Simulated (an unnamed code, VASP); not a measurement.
# HfO2 in two plane-wave programs, part 2 of 3

Aim: how closely do two programs agree when they are given the same cell, functional and k mesh? The cell is taken from a series of runs on this material, whose earlier steps may have relaxed, scaled, displaced or heated it; both programs get it as it stands.

VASP 6.6.1 and the unnamed code.

So far: Starting point; the unnamed code: zone-centre phonons, PBEsol, pair 1.

### 3. VASP: zone-centre phonons, PBEsol, pair 1

Level of this step: PBEsol; plane waves and PAW (O, Hf_pv) (VASP).

The same cell, functional and mesh now go to VASP, with its own data sets.

Lines of VASP's logs that name or quote its potential files are left out.

Contents of INCAR:

```
SYSTEM = HfO2
PREC = Accurate
ENCUT = 600
EDIFF = 1E-08
NELM = 120
ISMEAR = 0
SIGMA = 0.01
LREAL = .FALSE.
ALGO = Normal
GGA = PS
NBANDS = 17
LASPH = .TRUE.
LORBIT = 11
LWAVE = .FALSE.
LCHARG = .FALSE.
ISIF = 2
IBRION = 8
GGA_COMPAT = .FALSE.
EFERMI = MIDGAP
KPAR = 2
```

Contents of POSCAR:

```
HfO2
1.0
   -0.0838130959      2.5051773703      2.5311446937
    2.5051773703     -0.0838130959      2.5311446937
    2.4213642744      2.4213642744      0.0000000000
O Hf
2 1
Direct
    0.2555296628      0.2555296628      0.2444703372
    0.7444703372      0.7444703372      0.7555296628
    0.0000000000      0.0000000000      0.0000000000
```

Contents of KPOINTS:

```
Automatic mesh
0
Gamma
8 8 8
0 0 0
```

Potentials, in the order of the species: O and Hf_pv (PBE family, release 64).

Launch:

```sh
mpirun -np 2 vasp_std
```

Numbers of over 12 decimals in the logs are rounded to 6 here.

The log of the run:

```text
[banner, memory and clock lines left out]
running    2 mpi-ranks, on    1 nodes
 distrk:  each k-point on    1 cores,    2 groups
 distr:  one band on    1 cores,    1 groups

 POSCAR found type information on POSCAR O Hf
 POSCAR found :  2 types and       3 ions
|                                                                             |
|               ----> ADVICE to this user running VASP <----                  |
|                                                                             |
|     You enforced a specific xc type in the INCAR file but a different       |
|     [... a line on the potential file left out ...]
|     I HOPE YOU KNOW WHAT YOU ARE DOING!                                     |
|                                                                             |

 LDA part: xc-table for (Slater+PW92), standard interpolation
 POSCAR, INCAR and KPOINTS ok, starting setup
 FFT: planning ... GRIDC
 FFT: planning ... GRID_SOFT
 FFT: planning ... GRID
 WAVECAR not read
 entering main loop
       N       E                     dE             d eps       ncg     rms          rms(c)
DAV:   1     0.991103739539E+02    0.99110E+02   -0.13958E+04  3238   0.144E+03
DAV:   2    -0.327413737084E+02   -0.13185E+03   -0.12867E+03  4182   0.313E+02
DAV:   3    -0.367824820833E+02   -0.40411E+01   -0.40305E+01  3766   0.495E+01
DAV:   4    -0.368058772077E+02   -0.23395E-01   -0.23388E-01  4251   0.410E+00
DAV:   5    -0.368060268851E+02   -0.14968E-03   -0.14967E-03  3899   0.301E-01    0.522E+01
DAV:   6    -0.317706126280E+02    0.50354E+01   -0.20352E+01  3345   0.324E+01    0.442E+01
DAV:   7    -0.316507609822E+02    0.11985E+00   -0.68022E-01  3674   0.708E+00    0.291E+01
DAV:   8    -0.316204853757E+02    0.30276E-01   -0.21002E-01  3309   0.443E+00    0.751E+00
DAV:   9    -0.316055808330E+02    0.14905E-01   -0.46084E-02  3356   0.188E+00    0.246E+00
DAV:  10    -0.316054312327E+02    0.14960E-03   -0.30014E-03  3982   0.430E-01    0.106E-01
DAV:  11    -0.316054247773E+02    0.64555E-05   -0.15122E-04  3754   0.105E-01    0.142E-01
DAV:  12    -0.316054286342E+02   -0.38569E-05   -0.22045E-05  3606   0.347E-02    0.306E-02
DAV:  13    -0.316054290688E+02   -0.43462E-06   -0.68562E-07  4159   0.714E-03    0.709E-03
DAV:  14    -0.316054291336E+02   -0.64794E-07   -0.42681E-08  3732   0.164E-03    0.503E-04
DAV:  15    -0.316054291294E+02    0.41600E-08   -0.51276E-09  2425   0.538E-04
   1 F= -.31605429E+02 E0= -.31605429E+02  d E =0.000000E+00
 Linear response reoptimize wavefunctions to high precision
DAV:   1    -0.316054291284E+02    0.10527E-08   -0.36735E-10  2252   0.158E-04
DAV:   2    -0.316054291284E+02   -0.48203E-10   -0.20933E-11  1706   0.391E-05
 Linear response DOF=           4
 Linear response progress:
  Degree of freedom:   1/  4
       N       E                     dE             d eps       ncg     rms          rms(c)
RMM:   1    -0.374334872964E+00   -0.37433E+00    0.23158E-01 19343   0.378E+00
RMM:   2    -0.362876073328E+00    0.11459E-01   -0.10788E-02 13622   0.691E-01    0.712E-01
RMM:   3    -0.364239211150E+00   -0.13631E-02   -0.83756E-04 13188   0.180E-01    0.431E-01
RMM:   4    -0.366454036060E+00   -0.22148E-02   -0.70543E-04 13241   0.176E-01    0.448E-02
RMM:   5    -0.366198671904E+00    0.25536E-03   -0.34734E-05 15026   0.348E-02    0.280E-02
RMM:   6    -0.366161770632E+00    0.36901E-04   -0.16161E-06 16164   0.643E-03    0.255E-02
RMM:   7    -0.366157610197E+00    0.41604E-05   -0.10240E-07 15877   0.169E-03    0.121E-02
RMM:   8    -0.366155638476E+00    0.19717E-05   -0.73900E-08 15474   0.237E-03    0.645E-03
RMM:   9    -0.366158229005E+00   -0.25905E-05   -0.33392E-09 15881   0.368E-04    0.196E-03
RMM:  10    -0.366158639053E+00   -0.41005E-06   -0.15831E-09 16970   0.106E-04    0.600E-04
RMM:  11    -0.366158402327E+00    0.23673E-06   -0.23986E-09 17230   0.464E-05    0.487E-04
RMM:  12    -0.366158393048E+00    0.92797E-08   -0.12319E-08 17555   0.220E-05    0.414E-05
 first order change of Fermi-energy   0.73849E-04
 force on displaced ion       1 direction 1 : -11.738  -0.650  -0.003
 Linear response progress:
  Degree of freedom:   2/  4
       N       E                     dE             d eps       ncg     rms          rms(c)
RMM:   1    -0.375002209963E+00   -0.37500E+00    0.22844E-01  6900   0.378E+00
RMM:   2    -0.362912562955E+00    0.12090E-01   -0.11312E-02  5008   0.700E-01    0.736E-01
RMM:   3    -0.364268106140E+00   -0.13555E-02   -0.88493E-04  4739   0.183E-01    0.445E-01
RMM:   4    -0.366480458695E+00   -0.22124E-02   -0.72711E-04  4789   0.179E-01    0.462E-02
RMM:   5    -0.366238834569E+00    0.24162E-03   -0.35323E-05  5534   0.348E-02    0.296E-02
RMM:   6    -0.366178894744E+00    0.59940E-04   -0.19880E-06  5647   0.763E-03    0.233E-02
RMM:   7    -0.366177741182E+00    0.11536E-05   -0.13274E-07  5848   0.132E-03    0.239E-02
RMM:   8    -0.366182978066E+00   -0.52369E-05   -0.12147E-08  5913   0.695E-04    0.385E-02
RMM:   9    -0.366177438245E+00    0.55398E-05   -0.16103E-07  5349   0.287E-03    0.168E-02
RMM:  10    -0.366179000984E+00   -0.15627E-05   -0.42845E-09  5930   0.435E-04    0.733E-03
RMM:  11    -0.366178968308E+00    0.32675E-07    0.63315E-10  6103   0.164E-04    0.322E-03
RMM:  12    -0.366179064718E+00   -0.96410E-07   -0.43351E-09  5866   0.125E-04    0.274E-04
RMM:  13    -0.366179138176E+00   -0.73458E-07   -0.17329E-08  6283   0.323E-05    0.183E-04
RMM:  14    -0.366179159261E+00   -0.21085E-07   -0.13242E-08  6266   0.154E-05    0.538E-05
RMM:  15    -0.366179147579E+00    0.11681E-07   -0.86363E-09  5326   0.971E-06    0.469E-05
RMM:  16    -0.366179145912E+00    0.16673E-08   -0.51363E-09  5172   0.877E-06    0.873E-07
 first order change of Fermi-energy  -0.34093E+00
 force on displaced ion       1 direction 3 :   0.000   0.000 -11.438
 Linear response progress:
  Degree of freedom:   3/  4
       N       E                     dE             d eps       ncg     rms          rms(c)
RMM:   1    -0.232988282938E+00   -0.23299E+00    0.22041E+00  6116   0.971E+00
RMM:   2    -0.225796802008E+00    0.71915E-02   -0.28496E-02  7689   0.116E+00    0.817E-01
RMM:   3    -0.224944968609E+00    0.85183E-03   -0.98454E-04  9499   0.156E-01    0.431E-01
RMM:   4    -0.224263089523E+00    0.68188E-03   -0.11457E-04 10298   0.662E-02    0.193E-01
RMM:   5    -0.223876304172E+00    0.38679E-03   -0.21342E-05 10253   0.335E-02    0.188E-02
RMM:   6    -0.223889609391E+00   -0.13305E-04   -0.29050E-06 10601   0.993E-03    0.159E-02
RMM:   7    -0.223892358193E+00   -0.27488E-05   -0.12613E-07 11564   0.248E-03    0.117E-02
RMM:   8    -0.223888121048E+00    0.42371E-05   -0.40634E-06  9998   0.116E-03    0.746E-04
RMM:   9    -0.223887540049E+00    0.58100E-06   -0.32168E-06 11805   0.404E-04    0.390E-04
RMM:  10    -0.223887962280E+00   -0.42223E-06   -0.22684E-06 10770   0.158E-04    0.503E-05
RMM:  11    -0.223888001071E+00   -0.38791E-07   -0.12495E-06 11475   0.700E-05    0.843E-05
RMM:  12    -0.223888013562E+00   -0.12490E-07   -0.71227E-07 11633   0.384E-05    0.388E-05
RMM:  13    -0.223888027809E+00   -0.14247E-07   -0.37422E-07 10733   0.255E-05    0.252E-05
RMM:  14    -0.223888031206E+00   -0.33965E-08   -0.19386E-07  8997   0.194E-05    0.922E-06
RMM:  15    -0.223888033160E+00   -0.19544E-08   -0.90096E-08  7982   0.168E-05    0.504E-07
 first order change of Fermi-energy  -0.28476E-03
 force on displaced ion       3 direction 1 :  -5.881  -1.747   0.000
 Linear response progress:
  Degree of freedom:   4/  4
       N       E                     dE             d eps       ncg     rms          rms(c)
RMM:   1    -0.232788945429E+00   -0.23279E+00    0.22398E+00  3990   0.972E+00
RMM:   2    -0.225558778338E+00    0.72302E-02   -0.29016E-02  4858   0.116E+00    0.845E-01
RMM:   3    -0.224681267588E+00    0.87751E-03   -0.10178E-03  5866   0.161E-01    0.450E-01
RMM:   4    -0.223981048813E+00    0.70022E-03   -0.12366E-04  6298   0.688E-02    0.199E-01
RMM:   5    -0.223602283072E+00    0.37877E-03   -0.23974E-05  6275   0.354E-02    0.203E-02
RMM:   6    -0.223610249292E+00   -0.79662E-05   -0.34275E-06  6479   0.104E-02    0.190E-02
RMM:   7    -0.223617181281E+00   -0.69320E-05   -0.61840E-07  6702   0.406E-03    0.145E-02
RMM:   8    -0.223616545269E+00    0.63601E-06   -0.76191E-06  6556   0.123E-03    0.377E-03
RMM:   9    -0.223613745584E+00    0.27997E-05   -0.55614E-06  6563   0.616E-04    0.244E-04
RMM:  10    -0.223613926887E+00   -0.18130E-06   -0.32031E-06  7022   0.194E-04    0.506E-05
RMM:  11    -0.223614053088E+00   -0.12620E-06   -0.18110E-06  7103   0.847E-05    0.616E-05
RMM:  12    -0.223614089062E+00   -0.35974E-07   -0.96034E-07  7058   0.434E-05    0.578E-05
RMM:  13    -0.223614096955E+00   -0.78930E-08   -0.50074E-07  6830   0.278E-05    0.241E-05
RMM:  14    -0.223614097830E+00   -0.87444E-09   -0.26281E-07  6043   0.198E-05    0.103E-05
RMM:  15    -0.223614100743E+00   -0.29135E-08   -0.13317E-07  4949   0.165E-05    0.266E-06
RMM:  16    -0.223614100487E+00    0.25602E-09   -0.65003E-08  4335   0.149E-05    0.184E-06
 first order change of Fermi-energy  -0.92887E-06
 force on displaced ion       3 direction 3 :   0.000  -0.000  -6.163
 Linear response finished
```

From OUTCAR (step 3):

```text
ion  position               nearest neighbor table
   1  0.256  0.256  0.244-   3 2.15   3 2.15   3 2.21   3 2.21
   2  0.744  0.744  0.756-   3 2.15   3 2.15   3 2.21   3 2.21
   3  0.000  0.000  0.000-   2 2.15   1 2.15   2 2.15   1 2.15   2 2.21   2 2.21   1 2.21   1 2.21

  LATTYP: Found a body centered orthorhombic cell.
 ALAT       =     3.4243261963
 B/A-ratio  =     1.0692279941
 C/A-ratio  =     1.4783315307

 Subroutine GETGRP returns: Found  8 space group operations
 (whereof  8 operations were pure point group operations)

The static configuration has the point symmetry D_2h.

 Found     95 irreducible k-points:

   k-points           NKPTS =     95   k-points in BZ     NKDIM =     95   number of bands    NBANDS=     17

   dimension x,y,z NGX =    28 NGY =   28 NGZ =   28
   dimension x,y,z NGXF=    56 NGYF=   56 NGZF=   56

   ENCUT  =  600.0 eV  44.10 Ry    6.64 a.u.   7.11  7.11  6.84*2*pi/ulx,y,z

   NELECT =      22.0000    total number of electrons

 k-points in reciprocal lattice and weights: Automatic mesh
   0.00000000  0.00000000  0.00000000       0.002
   0.12500000  0.00000000  0.00000000       0.008
   0.25000000  0.00000000  0.00000000       0.008
   0.37500000  0.00000000  0.00000000       0.008
   0.50000000  0.00000000  0.00000000       0.004
   0.12500000  0.12500000  0.00000000       0.004
   0.25000000  0.12500000  0.00000000       0.008
   0.37500000  0.12500000  0.00000000       0.008
   0.50000000  0.12500000  0.00000000       0.008
[...]
0.25000000  0.25000000  0.50000000       0.004
  -0.25000000  0.25000000  0.50000000       0.004

 average (electrostatic) potential at core
       1 -69.3962       2 -69.3962       3 -36.7459

  Total        0.1691763      0.1691763     -0.8367565      0.9619059      0.0000000      0.0000000
  in kB        8.5410740      8.5410740    -42.2446920     48.5630124      0.0000000      0.0000000
  external PRESSURE =      -8.3875147 kB  Pullay stress =       0.0000000 kB

  energy-cutoff  :      600.00
  volume of cell :       31.73
      direct lattice vectors                 reciprocal lattice vectors
    -0.083813096  2.505177370  2.531144694    -0.193125470  0.193125470  0.197539082
     2.505177370 -0.083813096  2.531144694     0.193125470 -0.193125470  0.197539082
     2.421364274  2.421364274  0.000000000     0.206495159  0.206495159 -0.197539082

 POSITION                                       TOTAL-FORCE (eV/Angst)
 -----------------------------------------------------------------------------------
      1.21068      1.21068      1.29357         0.000000      0.000000     -0.034029
      3.63205      3.63205      3.76872         0.000000      0.000000      0.034029
      0.00000      0.00000      0.00000         0.000000      0.000000     -0.000000
 -----------------------------------------------------------------------------------
    total drift:                                0.000000      0.000000      0.000000

 Eigenvectors and eigenvalues of the dynamical matrix
 ----------------------------------------------------

   1 f  =   17.894060 THz   112.431695 2PiTHz  596.881592 cm-1    74.003852 meV
             X         Y         Z           dx          dy          dz
      1.210682  1.210682  1.293565     0.500000    0.500000   -0.000000
      3.632046  3.632046  3.768724    -0.500000   -0.500000    0.000000
      0.000000  0.000000  0.000000     0.000000   -0.000000    0.000000

   2 f  =   17.527841 THz   110.130672 2PiTHz  584.665838 cm-1    72.489293 meV
             X         Y         Z           dx          dy          dz
      1.210682  1.210682  1.293565     0.500000   -0.500000    0.000000
      3.632046  3.632046  3.768724    -0.500000    0.500000   -0.000000
      0.000000  0.000000  0.000000    -0.000000    0.000000    0.000000

   3 f  =   17.388336 THz   109.254134 2PiTHz  580.012441 cm-1    71.912345 meV
             X         Y         Z           dx          dy          dz
      1.210682  1.210682  1.293565     0.000000   -0.000000   -0.707107
      3.632046  3.632046  3.768724    -0.000000    0.000000    0.707107
      0.000000  0.000000  0.000000     0.000000    0.000000    0.000000

   4 f  =    8.287724 THz    52.073307 2PiTHz  276.448724 cm-1    34.275258 meV
             X         Y         Z           dx          dy          dz
      1.210682  1.210682  1.293565     0.460416    0.460416   -0.000000
      3.632046  3.632046  3.768724     0.460416    0.460416   -0.000000
      0.000000  0.000000  0.000000    -0.275743   -0.275743    0.000000

   5 f  =    7.450847 THz    46.815050 2PiTHz  248.533492 cm-1    30.814212 meV
             X         Y         Z           dx          dy          dz
      1.210682  1.210682  1.293565     0.000000    0.000000    0.651149
      3.632046  3.632046  3.768724     0.000000    0.000000    0.651149
      0.000000  0.000000  0.000000    -0.000000    0.000000   -0.389883

   6 f  =    6.096429 THz    38.304993 2PiTHz  203.354983 cm-1    25.212793 meV
             X         Y         Z           dx          dy          dz
      1.210682  1.210682  1.293565     0.460354   -0.460354    0.000000
      3.632046  3.632046  3.768724     0.460354   -0.460354   -0.000000
      0.000000  0.000000  0.000000    -0.275949    0.275949    0.000000

   7 f/i=    0.000180 THz     0.001131 2PiTHz    0.006003 cm-1     0.000744 meV
             X         Y         Z           dx          dy          dz
      1.210682  1.210682  1.293565     0.000000    0.000000    0.275689
      3.632046  3.632046  3.768724     0.000000    0.000000    0.275689
      0.000000  0.000000  0.000000     0.000000    0.000000    0.920864

   8 f/i=    0.000484 THz     0.003044 2PiTHz    0.016160 cm-1     0.002004 meV
             X         Y         Z           dx          dy          dz
      1.210682  1.210682  1.293565     0.194980    0.194980   -0.000000
      3.632046  3.632046  3.768724     0.194980    0.194980   -0.000000
      0.000000  0.000000  0.000000     0.651127    0.651127   -0.000000

   9 f/i=    0.002285 THz     0.014355 2PiTHz    0.076211 cm-1     0.009449 meV
             X         Y         Z           dx          dy          dz
      1.210682  1.210682  1.293565     0.195125   -0.195125    0.000000
      3.632046  3.632046  3.768724     0.195125   -0.195125    0.000000
      0.000000  0.000000  0.000000     0.651039   -0.651039    0.000000

 ELASTIC MODULI CONTR FROM IONIC RELAXATION (kBar)
 Direction    XX          YY          ZZ          XY          YZ          ZX
 --------------------------------------------------------------------------------
 XX         -37.6312    -37.6312    -21.5623   -103.6980      0.0000      0.0000
 YY         -37.6312    -37.6312    -21.5623   -103.6980      0.0000      0.0000
 ZZ         -21.5623    -21.5623    -12.3549    -59.4178      0.0000      0.0000
 XY        -103.6980   -103.6980    -59.4178   -285.7541      0.0000      0.0000
 YZ           0.0000      0.0000      0.0000      0.0000   -336.6667   -204.2496
 ZX           0.0000      0.0000      0.0000      0.0000   -204.2496   -348.9005
 --------------------------------------------------------------------------------
```

Harder data sets than Hf_pv exist (the GW ones), and pressures, volumes and forces can shift noticeably with them. The PAW data sets were made with PBE, which is usual practice but a small mismatch for other functionals.

### 4. Differences

Known differences besides the potentials themselves: fixed occupations in the unnamed code, narrow Gaussian smearing in VASP; the data sets hold 38 valence electrons in the unnamed code (on its PAW soft_1 files) and 22 in VASP; the cutoff is 420 eV in the unnamed code and 600 eV in VASP; the unnamed code makes its cores anew for this functional, VASP keeps those of its PBE data sets. Total energies have different zeros and are not compared.

The two programs side by side:

```tsv
quantity	unnamed code	VASP	difference
optical mode 1 (cm⁻¹)	207.8	203.4	+2.17 %
optical mode 2 (cm⁻¹)	252.2	248.5	+1.50 %
optical mode 3 (cm⁻¹)	279.4	276.4	+1.07 %
optical mode 4 (cm⁻¹)	583.3	580.0	+0.57 %
optical mode 5 (cm⁻¹)	587.9	584.7	+0.55 %
optical mode 6 (cm⁻¹)	599.5	596.9	+0.44 %
```

Modes are paired by rising frequency, not by their patterns, so a pair may set unlike modes beside each other; they are those without the splitting of longitudinal modes.

(Continued in part 3 of 3.)

[Lines on the potential files, build, host, timing and source positions are cut from VASP's logs without a mark.]

[Logs are printed without paths, hosts, clocks, repeated set-up lines and the standing remarks that a program may print on its own settings, such as how far it seeks lower states.]

[Hosts, paths, dates, database ids (printed as entryN), source tags and the programs' standing remarks are cut or masked in the printed files.]

[VASP runs that did not converge can be left out without a line of their own.]
